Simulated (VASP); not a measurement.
# BePd (P4/mmm) in VASP: notebook, part 3 of 3

VASP 6.6.1.

## (5) Single point, r2SCAN (strain +0.000 along x and y, +0.015 along z)

POSCAR reads:

```
BePd
1.0
    2.8130000000      0.0000000000      0.0000000000
    0.0000000000      2.8130000000      0.0000000000
    0.0000000000      0.0000000000      2.8551950000
Be Pd
1 1
Direct
    0.0000000000      0.0000000000      0.0000000000
    0.5000000000      0.5000000000      0.5000000000
```

INCAR.step1 reads:

```
PREC     = Accurate       # precision mode
ENCUT    = 520            # plane-wave cutoff, eV
ISMEAR   = 0              # smearing method
SIGMA    = 0.15           # smearing width, eV
LREAL    = False          # projectors in reciprocal space
LASPH    = True           # aspherical terms in the spheres
NELM     = 60             # most SCF steps
NBANDS   = 13             # bands
GGA      = PE             # functional
ALGO     = Normal         # electronic algorithm
EDIFF    = 1E-4           # SCF threshold, eV
LWAVE    = True           # write WAVECAR
LCHARG   = False          # write CHGCAR
```

INCAR.step2 reads:

```
PREC     = Accurate       # precision mode
ENCUT    = 520            # plane-wave cutoff, eV
EDIFF    = 1E-7           # SCF threshold, eV
ISMEAR   = 0              # smearing method
SIGMA    = 0.15           # smearing width, eV
LREAL    = False          # projectors in reciprocal space
LASPH    = True           # aspherical terms in the spheres
NELM     = 60             # most SCF steps
ALGO     = Normal         # electronic algorithm
ISIF     = 2              # what is computed and relaxed
LWAVE    = False          # write WAVECAR
LCHARG   = True           # write CHGCAR
METAGGA  = R2SCAN         # meta-GGA
LMIXTAU  = True         
LELF     = True           # ELF
LVHAR    = True         
NBANDS   = 13             # bands
ISTART   = 1
```

KPOINTS reads:

```
regular mesh
0
Gamma
  16 16 16
```

Potentials or basis: VASP PAW PBE potentials, release 64 (Be, Pd).

The run is started by

```sh
cat potpaw_PBE.64/Be/POTCAR potpaw_PBE.64/Pd/POTCAR > POTCAR
cp INCAR.step1 INCAR
mpirun -np 1 vasp_std > vasp.out
cp INCAR.step2 INCAR
mpirun -np 1 vasp_std > vasp.out
```

OUTCAR:

```text
PREC = Accurate
   ENCUT = 520
   EDIFF = 1E-7
   ISMEAR = 0
   LREAL = False
   LASPH = True
   NELM = 60
   ISIF = 2
   METAGGA = R2SCAN
   ISTART = 1

 ion  position               nearest neighbor table
   1  0.000  0.000  0.000-   2 2.45   2 2.45   2 2.45   2 2.45   2 2.45   2 2.45   2 2.45   2 2.45

   2  0.500  0.500  0.500-   1 2.45   1 2.45   1 2.45   1 2.45   1 2.45   1 2.45   1 2.45   1 2.45

  LATTYP: Found a simple tetragonal cell.
 ALAT       =     2.8130000000
 C/A-ratio  =     1.0150000000

  Lattice vectors:

 A1 = (   2.8130000000,   0.0000000000,   0.0000000000)
 A2 = (   0.0000000000,   2.8130000000,   0.0000000000)
 A3 = (   0.0000000000,   0.0000000000,   2.8551950000)

Analysis of symmetry for initial positions (statically):
=====================================================================
 Subroutine PRICEL returns:
 Original cell was already a primitive cell.

 Routine SETGRP: Setting up the symmetry group for a
 simple tetragonal supercell.

 Subroutine GETGRP returns: Found 16 space group operations
 (whereof 16 operations were pure point group operations)
 out of a pool of 16 trial point group operations.

[... 168 lines left out ...]
 Fermi energy:         9.6128697362

 k-point     1 :       0.0000    0.0000    0.0000
  band No.  band energies     occupation
      1      -0.5240      2.00000
      2       3.8670      2.00000
      3       3.9104      2.00000
      4       7.1481      2.00000
      5       7.1481      2.00000
      6       7.2099      2.00000
      7      15.1601      0.00000
      8      15.6310      0.00000
      9      15.6310      0.00000
     10      24.1616      0.00000
     11      24.3437      0.00000
     12      27.3721      0.00000
     13      30.6157      0.00000
[... 354 lines left out ...]
  band No.  band energies     occupation
      1       2.7566      2.00000
      2       4.0500      2.00000
      3       4.6256      2.00000
      4       5.5823      2.00000
      5       6.2565      2.00000
      6       7.0980      2.00000
      7       9.6394      0.80230
      8      18.8454      0.00000
      9      20.2365      0.00000
     10      22.2331      0.00000
     11      23.3927      0.00000
     12      25.3490      0.00000
     13      26.9040      0.00000

 [... further k-points ...]
[... 5 lines left out ...]
  --------------------------------------------------------------------------------------
  -------------------------------------------------------------------------------------
  Total       -0.3235051     -0.3235051     -0.3261113      0.0000000      0.0000000      0.0000000
  in kB      -22.9412174    -22.9412174    -23.1260389      0.0000000      0.0000000      0.0000000
  external PRESSURE =     -23.0028246 kB  Pullay stress =       0.0000000 kB

 VOLUME and BASIS-vectors are now :
 -----------------------------------------------------------------------------
  energy-cutoff  :      520.00
  volume of cell :       22.59
      direct lattice vectors                 reciprocal lattice vectors
     2.813000000  0.000000000  0.000000000     0.355492357  0.000000000  0.000000000
     0.000000000  2.813000000  0.000000000     0.000000000  0.355492357  0.000000000
     0.000000000  0.000000000  2.855195000     0.000000000  0.000000000  0.350238775

 POSITION                                       TOTAL-FORCE (eV/Angst)
 -----------------------------------------------------------------------------------
      0.00000      0.00000      0.00000         0.000000      0.000000      0.000000
      1.40650      1.40650      1.42760         0.000000      0.000000      0.000000
 -----------------------------------------------------------------------------------
    total drift:                                0.000000     -0.000000     -0.000000

  FREE ENERGIE OF THE ION-ELECTRON SYSTEM (eV)
  ---------------------------------------------------
  free  energy   TOTEN  =       -28.4614396629 eV

  energy  without entropy=      -28.4522856892  energy(sigma->0) =      -28.45686268
```

It took 7.6 min on 1 thread of Oxide Virtual Turin-like, shared host; peak memory 0.21 GiB.

Results:

| Property | Result |
| --- | --- |
| Free energy | -28.4614 eV |
| Pressure | -2.3 GPa |
| Band gap on the k mesh | zero (bands 6 and 7 overlap by 6.46 eV) |

Levels at points of the mesh, in eV from the Fermi level:
```tsv
k point	band 4	band 5	band 6	band 7	band 8	band 9
(0.00, 0.00, 0.00)	-2.46	-2.46	-2.40	5.55	6.02	6.02
(0.50, 0.00, 0.00)	-4.11	-3.97	-2.31	0.05	10.83	11.08
(0.50, 0.50, 0.00)	-3.55	-1.83	-1.83	-1.31	5.86	6.29
(0.00, 0.00, 0.50)	-3.94	-3.94	-2.27	-0.18	11.01	11.01
(0.50, 0.00, 0.50)	-3.41	-1.97	-1.89	-1.39	5.64	6.14
(0.50, 0.50, 0.50)	-1.33	-1.24	5.07	5.88	5.90	5.90
```

Caveat: the cell differs from its parent crystal (strain +0.000 along x and y, +0.015 along z); the PAW data sets were made with another functional, which shifts forces and pressure a little.

## (6) Single point, r2SCAN (strain +0.015 along x and y, -0.015 along z)

POSCAR reads:

```
BePd
1.0
    2.8551950000      0.0000000000      0.0000000000
    0.0000000000      2.8551950000      0.0000000000
    0.0000000000      0.0000000000      2.7708050000
Be Pd
1 1
Direct
    0.0000000000      0.0000000000      0.0000000000
    0.5000000000      0.5000000000      0.5000000000
```

INCAR.step1 reads:

```
  PREC = Accurate
  ENCUT = 520
  ISMEAR = 0
  SIGMA = 0.15
  LREAL = False
  LASPH = True
  NELM = 100
  NBANDS = 13
  GGA = PE
  ALGO = Normal
  EDIFF = 1E-4
  LWAVE = True
  LCHARG = False
```

INCAR.step2 reads:

```
  PREC = Accurate
  ENCUT = 520
  EDIFF = 1E-6
  ISMEAR = 0
  SIGMA = 0.15
  LREAL = False
  LASPH = True
  NELM = 100
  ALGO = Normal
  ISIF = 2
  LWAVE = False
  LCHARG = False
  METAGGA = R2SCAN
  LMIXTAU = True
  NBANDS = 13
  ISTART = 1
```

KPOINTS is that of step 5.

Potentials or basis: VASP PAW PBE potentials, release 64 (Be, Pd).

The run is started by

```sh
cat potpaw_PBE.64/Be/POTCAR potpaw_PBE.64/Pd/POTCAR > POTCAR
cp INCAR.step1 INCAR
mpirun -np 1 vasp_std > vasp.out
cp INCAR.step2 INCAR
mpirun -np 1 vasp_std > vasp.out
```

It took 6.2 min on 1 thread of Oxide Virtual Turin-like, shared host; peak memory 0.22 GiB.

It converged, with:

- Free energy: -28.4589 eV
- Pressure: -2.1 GPa
- Band gap on the k mesh: zero (bands 6 and 7 overlap by 6.54 eV)

Stress tensor (GPa, compression positive):
```
-3.04  0.00  0.00
 0.00 -3.04  0.00
 0.00  0.00 -0.25
```

Levels at points of the mesh, in eV from the Fermi level:
```csv
k point,band 2,band 3,band 4,band 5,band 6,band 7,band 8,band 9,band 10,band 11
"(0.00, 0.00, 0.00)",-5.75,-5.66,-2.51,-2.37,-2.37,5.57,5.57,6.53,14.51,14.75
"(0.50, 0.00, 0.00)",-5.25,-5.08,-4.06,-3.77,-2.24,-0.16,10.77,11.30,11.88,14.92
"(0.50, 0.50, 0.00)",-5.11,-3.30,-3.30,-2.01,-2.01,-1.45,5.44,6.01,10.05,17.18
"(0.00, 0.00, 0.50)",-5.08,-4.75,-4.11,-4.11,-2.33,0.31,10.92,10.92,11.75,15.13
"(0.50, 0.00, 0.50)",-4.87,-3.59,-3.46,-1.89,-1.73,-1.29,5.89,6.31,9.42,16.52
"(0.50, 0.50, 0.50)",-6.63,-6.52,-1.35,-1.17,5.10,5.90,5.90,5.95,6.77,7.15
```

Caveat: the cell differs from its parent crystal (strain +0.015 along x and y, -0.015 along z); the PAW data sets were made with another functional, which shifts forces and pressure a little.

## (7) The runs side by side

| cell | gap on the mesh (eV) | pressure (GPa) |
| --- | --- | --- |
| a = 2.771, b = 2.771, c = 2.855 Å, 2 atoms | none | 3.5 |
| a = 2.771, b = 2.771, c = 2.897 Å, 2 atoms | none | 0.8 |
| a = 2.855, b = 2.855, c = 2.729 Å, 2 atoms | none | 1.0 |
| a = 2.813, b = 2.813, c = 2.855 Å, 2 atoms | none | -2.3 |
| a = 2.855, b = 2.855, c = 2.771 Å, 2 atoms | none | -2.1 |

Alike in all rows: task single point; level r2SCAN; potentials or basis VASP PAW PBE potentials, release 64 (Be, Pd); no spin polarisation; k mesh 16 × 16 × 16; cutoff (eV) 520; smearing gaussian 0.15 eV.

Caveats: the PAW data sets were made with another functional, which shifts forces and pressure a little; the cell stands under pressure (at least some runs); the stress differs along the axes, from -1 to 5 GPa (at least some runs).

Total energies depend on the potentials used, so only differences within one code and one set of settings carry meaning.
